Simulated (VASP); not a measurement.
# KMgH3 (Pm-3m) in VASP: density of states with PBE

Aim: the density of states of KMgH3 with PBE.

Everything below comes from runs of VASP 6.6.1. Logs are shortened: lines on timing, memory, paths and dates and some standing lists are left out, and cuts for length are marked.

### 1 Starting point

Symmetry: Pm-3m, No. 221, cubic system. Conventional cell: a = 4.024 Å, b = 4.024 Å, c = 4.024 Å, α = 90.00°, β = 90.00°, γ = 90.00°. K (site symmetry m-3m) has 12 H at 2.85 Å as nearest neighbours. Around Mg (site symmetry m-3m) lie 6 H at 2.01 Å. H (site symmetry 4/mmm) is surrounded by 2 Mg at 2.01 Å.

The cell was built by a generator and needn't be a form met in nature.

### 2 Density of states, PBE

The input, POSCAR:

```
KMgH3
1.0
    4.0239384083      0.0000000000      0.0000000000
    0.0000000000      4.0239384083      0.0000000000
    0.0000000000      0.0000000000      4.0239384083
K Mg H
1 1 3
Direct
    0.0000000000      0.0000000000      0.0000000000
    0.5000000000      0.5000000000      0.5000000000
    0.0000000000      0.5000000000      0.5000000000
    0.5000000000      0.0000000000      0.5000000000
    0.5000000000      0.5000000000      0.0000000000
```

The input, INCAR.step1:

```
PREC     = Accurate       # precision mode
ENCUT    = 520            # plane-wave cutoff, eV
EDIFF    = 1E-6           # SCF threshold, eV
ISMEAR   = 0              # smearing method
SIGMA    = 0.02           # smearing width, eV
LREAL    = False          # projectors in reciprocal space
LASPH    = True           # aspherical terms in the spheres
NELM     = 60             # most SCF steps
ALGO     = Normal         # electronic algorithm
ISIF     = 2              # what is computed and relaxed
LWAVE    = False          # write WAVECAR
LCHARG   = True           # write CHGCAR
GGA      = PE             # functional
NBANDS   = 15             # bands
```

The input, KPOINTS.step1:

```
Automatic mesh
0
Gamma
  8 8 8
```

The input, INCAR.step2:

```
PREC     = Accurate       # precision mode
ENCUT    = 520            # plane-wave cutoff, eV
EDIFF    = 1E-6           # SCF threshold, eV
ISMEAR   = -5             # smearing method
SIGMA    = 0.02           # smearing width, eV
LREAL    = False          # projectors in reciprocal space
LASPH    = True           # aspherical terms in the spheres
NELM     = 60             # most SCF steps
ALGO     = Normal         # electronic algorithm
ISIF     = 2              # what is computed and relaxed
LWAVE    = False          # write WAVECAR
LCHARG   = False          # write CHGCAR
GGA      = PE             # functional
LORBIT   = 10             # projections on sites
NBANDS   = 15             # bands
NEDOS    = 2001           # points of the DOS
ICHARG   = 11             # starting density
```

The input, KPOINTS.step2:

```
Automatic mesh
0
Gamma
  12 12 12
```

Potentials or basis: VASP PAW PBE potentials, release 64 (K_sv, Mg, H).

Started as:

```bash
cat potpaw_PBE.64/K_sv/POTCAR potpaw_PBE.64/Mg/POTCAR potpaw_PBE.64/H/POTCAR > POTCAR
cp INCAR.step1 INCAR
cp KPOINTS.step1 KPOINTS
mpirun -np 1 vasp_std > vasp.out
cp INCAR.step2 INCAR
cp KPOINTS.step2 KPOINTS
mpirun -np 1 vasp_std > vasp.out
```

OUTCAR:

```text
PREC = Accurate
   ENCUT = 520
   EDIFF = 1E-6
   ISMEAR = -5
   LREAL = False
   LASPH = True
   NELM = 60
   ISIF = 2
   GGA = PE
   LORBIT = 10
   ICHARG = 11

 ion  position               nearest neighbor table
   1  0.000  0.000  0.000-   2 3.48   2 3.48   2 3.48   2 3.48   2 3.48   2 3.48   2 3.48   2 3.48

   2  0.500  0.500  0.500-   3 2.01   4 2.01   5 2.01   5 2.01   4 2.01   3 2.01   1 3.48   1 3.48
                             1 3.48   1 3.48   1 3.48   1 3.48   1 3.48   1 3.48
   3  0.000  0.500  0.500-   2 2.01   2 2.01
   4  0.500  0.000  0.500-   2 2.01   2 2.01
   5  0.500  0.500  0.000-   2 2.01   2 2.01

  LATTYP: Found a simple cubic cell.
 ALAT       =     4.0239384083

  Lattice vectors:

 A1 = (   4.0239384083,   0.0000000000,   0.0000000000)
 A2 = (   0.0000000000,   4.0239384083,   0.0000000000)
 A3 = (   0.0000000000,   0.0000000000,   4.0239384083)

Analysis of symmetry for initial positions (statically):
=====================================================================
 Subroutine PRICEL returns:
 Original cell was already a primitive cell.

 Routine SETGRP: Setting up the symmetry group for a
 simple cubic supercell.

 Subroutine GETGRP returns: Found 48 space group operations
 (whereof 48 operations were pure point group operations)
 out of a pool of 48 trial point group operations.

The static configuration has the point symmetry O_h .

Analysis of symmetry for dynamics (positions and initial velocities):
=====================================================================
 Subroutine PRICEL returns:
 Original cell was already a primitive cell.

 Routine SETGRP: Setting up the symmetry group for a
 simple cubic supercell.

 Subroutine GETGRP returns: Found 48 space group operations
 (whereof 48 operations were pure point group operations)
 out of a pool of 48 trial point group operations.

The dynamic configuration has the point symmetry O_h .

 Subroutine INISYM returns: Found 48 space group operations
 (whereof 48 operations are pure point group operations),
 and found     1 'primitive' translations

----------------------------------------------------------------------------------------

                                     Primitive cell

  volume of cell :      65.1559

  direct lattice vectors                    reciprocal lattice vectors
     4.023938408  0.000000000  0.000000000     0.248512750  0.000000000  0.000000000
     0.000000000  4.023938408  0.000000000     0.000000000  0.248512750  0.000000000
     0.000000000  0.000000000  4.023938408     0.000000000  0.000000000  0.248512750
[... 119 lines left out ...]
   AEXX    =    0.0000 exact exchange contribution
   IVDW    =     0    specifies the selected vdW correction
   LEPSILON=     F    determine dielectric tensor
   LRPA    =     F    only Hartree local field effects (RPA)
 non-spin polarized calculation
 Fermi weights with tetrahedron method with Bloechl corrections
  energy-cutoff  :      520.00
  volume of cell :       65.16
 maximum number of plane-waves:      1777
 NGX is ok and might be reduce to    30

 number of electron      13.9999997 magnetization

 Free energy of the ion-electron system (eV)
  ---------------------------------------------------
  ext. energy  EPLUGINS =         0.00000000
  ---------------------------------------------------
  free energy    TOTEN  =       -14.00235113 eV

  energy without entropy =      -14.00235113  energy(sigma->0) =      -14.00235113

 E-fermi :  -0.2397     XC(G=0):  -8.3828

 val. band max:       -0.2475499371   @ k =   0.5000   0.0000   0.0000
 cond. band min:       2.1903687391   @ k =   0.5000   0.5000   0.5000
 fundamental gap:      2.4379186761
 Fermi energy:        -0.2397362974

 k-point     1 :       0.0000    0.0000    0.0000
  band No.  band energies     occupation
      1     -29.1704      2.00000
      2     -12.6286      2.00000
      3     -12.6286      2.00000
      4     -12.6286      2.00000
      5      -5.6777      2.00000
      6      -0.6879      2.00000
      7      -0.6879      2.00000
      8       5.6139      0.00000
      9       5.6139      0.00000
     10       5.6139      0.00000
     11       7.9412      0.00000
     12       7.9412      0.00000
     13       8.8653      0.00000
     14       8.8653      0.00000
[... 401 lines left out ...]
      2     -12.8129      2.00000
      3     -12.7644      2.00000
      4     -12.5953      2.00000
      5      -3.6614      2.00000
      6      -2.1826      2.00000
      7      -1.5885      2.00000
      8       4.1494      0.00000
      9       5.7044      0.00000
     10       5.9888      0.00000
     11       7.0128      0.00000
     12       8.0440      0.00000
     13       8.8752      0.00000
     14       9.0421      0.00000
     15       9.9491      0.00000

 [... further k-points ...]

------------------------ aborting loop because EDIFF is reached ----------------------------------------

  FORCE on cell =-STRESS in cart. coord.  units (eV):
  Direction    XX          YY          ZZ          XY          YZ          ZX
  --------------------------------------------------------------------------------------
  -------------------------------------------------------------------------------------
  Total       -0.0430779     -0.0430779     -0.0430779     -0.0000000     -0.0000000     -0.0000000
  in kB       -1.0592818     -1.0592818     -1.0592818     -0.0000000     -0.0000000     -0.0000000
  external PRESSURE =      -1.0592818 kB  Pullay stress =       0.0000000 kB

 VOLUME and BASIS-vectors are now :
 -----------------------------------------------------------------------------
  energy-cutoff  :      520.00
  volume of cell :       65.16
      direct lattice vectors                 reciprocal lattice vectors
     4.023938408  0.000000000  0.000000000     0.248512750  0.000000000  0.000000000
     0.000000000  4.023938408  0.000000000     0.000000000  0.248512750  0.000000000
     0.000000000  0.000000000  4.023938408     0.000000000  0.000000000  0.248512750

 POSITION                                       TOTAL-FORCE (eV/Angst)
 -----------------------------------------------------------------------------------
      0.00000      0.00000      0.00000         0.000000      0.000000      0.000000
      2.01197      2.01197      2.01197         0.000000      0.000000      0.000000
      0.00000      2.01197      2.01197         0.000000      0.000000      0.000000
      2.01197      0.00000      2.01197         0.000000      0.000000      0.000000
      2.01197      2.01197      0.00000         0.000000      0.000000      0.000000
 -----------------------------------------------------------------------------------
    total drift:                                0.000000      0.000000     -0.000000

  FREE ENERGIE OF THE ION-ELECTRON SYSTEM (eV)
  ---------------------------------------------------
  free  energy   TOTEN  =       -14.0023511308 eV

  energy  without entropy=      -14.0023511308  energy(sigma->0) =      -14.00235113

 total charge

# of ion       s       p       d       tot
------------------------------------------
    1        1.959   5.583   0.041   7.583
    2        0.154   0.144   0.033   0.330
    3        0.543   0.001   0.000   0.545
    4        0.543   0.001   0.000   0.545
    5        0.543   0.001   0.000   0.545
--------------------------------------------------
tot          3.743   5.731   0.074   9.547
```

OSZICAR.step1:

```text
N       E                     dE             d eps       ncg     rms          rms(c)
DAV:   1     0.553886288526E+02    0.55389E+02   -0.59687E+03  1050   0.822E+02
DAV:   2    -0.120135787229E+02   -0.67402E+02   -0.63769E+02  1330   0.201E+02
DAV:   3    -0.150132211010E+02   -0.29996E+01   -0.29915E+01  1524   0.340E+01
DAV:   4    -0.151078125153E+02   -0.94591E-01   -0.94573E-01  1482   0.516E+00
DAV:   5    -0.151089226628E+02   -0.11101E-02   -0.11101E-02  1508   0.540E-01    0.619E+00
DAV:   6    -0.142640761487E+02    0.84485E+00   -0.40985E-01  1400   0.355E+00    0.386E+00
DAV:   7    -0.139911721820E+02    0.27290E+00   -0.64892E-01  1414   0.399E+00    0.129E+00
DAV:   8    -0.140010305190E+02   -0.98583E-02   -0.49097E-02  1278   0.146E+00    0.224E-01
DAV:   9    -0.140023977288E+02   -0.13672E-02   -0.29042E-03  1481   0.317E-01    0.143E-01
DAV:  10    -0.140023752249E+02    0.22504E-04   -0.19064E-04  1333   0.775E-02    0.269E-02
DAV:  11    -0.140023757866E+02   -0.56177E-06   -0.17751E-05  1471   0.203E-02    0.647E-03
DAV:  12    -0.140023777762E+02   -0.19896E-05   -0.36705E-06  1267   0.133E-02    0.328E-03
DAV:  13    -0.140023777829E+02   -0.66990E-08   -0.13441E-07   966   0.227E-03
   1 F= -.14002378E+02 E0= -.14002378E+02  d E =-.524382E-12
```

Wall time 36 s (1 thread of Intel Xeon Platinum 8559C (Emerald Rapids), shared host); peak memory 0.21 GiB.

Results:

```yaml
Valence_electrons_inside_the_program's_atomic_spheres: K 7.58; Mg 0.33; H 0.55
```

States per cell in windows of 0.5 eV (zero at the valence-band top; states under -8 eV left out):
```tsv
from (eV)	total	K1_d	H3_s	H4_s	H5_s	Mg2_p	Mg2_s
-8.0	0.00	0.00	0.00	0.00	0.00	0.00	0.00
-7.5	0.00	0.00	0.00	0.00	0.00	0.00	0.00
-7.0	0.00	0.00	0.00	0.00	0.00	0.00	0.00
-6.5	0.00	0.00	0.00	0.00	0.00	0.00	0.00
-6.0	0.00	0.00	0.00	0.00	0.00	0.00	0.00
-5.5	0.08	0.00	0.01	0.01	0.01	0.00	0.01
-5.0	0.20	0.00	0.01	0.01	0.01	0.00	0.02
-4.5	0.32	0.00	0.02	0.02	0.02	0.00	0.02
-4.0	0.59	0.00	0.04	0.04	0.04	0.00	0.05
-3.5	0.49	0.00	0.04	0.04	0.04	0.01	0.03
-3.0	0.31	0.00	0.02	0.02	0.02	0.01	0.02
-2.5	0.63	0.00	0.06	0.06	0.06	0.03	0.00
-2.0	1.47	0.01	0.14	0.14	0.14	0.06	0.00
-1.5	0.82	0.01	0.08	0.08	0.08	0.02	0.00
-1.0	0.71	0.01	0.08	0.08	0.08	0.01	0.00
-0.5	0.38	0.00	0.05	0.05	0.05	0.00	0.00
0.0	0.00	0.00	0.00	0.00	0.00	0.00	0.00
0.5	0.00	0.00	0.00	0.00	0.00	0.00	0.00
1.0	0.00	0.00	0.00	0.00	0.00	0.00	0.00
1.5	0.00	0.00	0.00	0.00	0.00	0.00	0.00
2.0	0.00	0.00	0.00	0.00	0.00	0.00	0.00
2.5	0.02	0.00	0.00	0.00	0.00	0.00	0.01
3.0	0.08	0.00	0.00	0.00	0.00	0.00	0.02
3.5	0.24	0.01	0.00	0.00	0.00	0.01	0.03
4.0	0.63	0.03	0.00	0.00	0.00	0.02	0.04
4.5	0.74	0.04	0.01	0.01	0.01	0.03	0.04
5.0	0.96	0.08	0.01	0.01	0.01	0.04	0.04
5.5	1.46	0.19	0.01	0.01	0.01	0.06	0.03
6.0	1.37	0.22	0.01	0.01	0.01	0.04	0.01
6.5	1.29	0.24	0.01	0.01	0.01	0.03	0.02
7.0	1.10	0.21	0.02	0.02	0.02	0.02	0.01
7.5	0.30	0.08	0.01	0.01	0.01	0.01	0.00
```
